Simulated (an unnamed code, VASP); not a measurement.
**One calculation of MgAl2C2, two programs**

```
Al Mg C
1.0
     3.51208    0.00000    0.00000
    -1.75604    2.92457    0.00000
     0.00000    0.00000    5.81700
Al Mg C
2 1 2
Direct
  0.66667 0.33333 0.62270
  0.33333 0.66667 0.37730
  0.00000 0.00000 0.00000
  0.66667 0.33333 0.26540
  0.33333 0.66667 0.73460
```

Change from the starting cell: strain = 0.04.

Alike in both runs: task single point; functional PBE; k mesh 7 × 7 × 4; occupations fermi-dirac, width 0.05 eV; no spin polarisation.

|  | VASP | unnamed code |
| --- | --- | --- |
| version | VASP 6.6.1 | unnamed code |
| potentials or method | VASP PAW PBE potentials, release 64 (Al, Mg, C) | unnamed-code PAW |
| plane-wave cutoff (eV) | 520 | 420 |
| valence electrons in the cell | 16 | 24 |

VASP gave:

| Property | Result |
| --- | --- |
| gap on the k mesh at the Fermi level (eV) | 1.42 |
| least direct gap on the mesh (eV) | 2.52 |
| pressure (GPa) | -2.7 |
| largest component of the traceless stress (GPa) | 5.88 |
| rms of the force components (eV/Å) | 1.082 |

Problem. Which values does the unnamed code return?

Solution. gap on the k mesh at the Fermi level (eV): 1.43; least direct gap on the mesh (eV): 2.52; pressure (GPa): -2.5; largest component of the traceless stress (GPa): 5.87; rms of the force components (eV/Å): 1.081.

Atom by atom the forces differ by 0.004 eV/Å (rms over components). With one functional, cell and mesh, what is left measures potentials, basis and numerics. The two sets of potentials don't hold the same shells in valence.

Caveats: forces of over 1 eV/Å show positions far from the minimum, so gaps and moduli don't describe the material at rest; an odd mesh through Γ misses points on the zone boundary, where band edges often lie (VASP); odd divisions of the mesh miss points on the zone boundary, where band edges often lie, so the gap on the mesh can be too wide (unnamed code).

How long it took:

- unnamed code: 1.6 s of wall time on 2 threads of an Arm Neoverse V2, started by `dft run input.yaml --threads 2 --pin off --max-ram 5632MiB --backend cpu --events-out ev --progress --plain --runs-dir out`.

Each time is that of a single run on a host shared with other jobs, which can slow it. A time includes anything else that the run computed. The unnamed code was a development build.
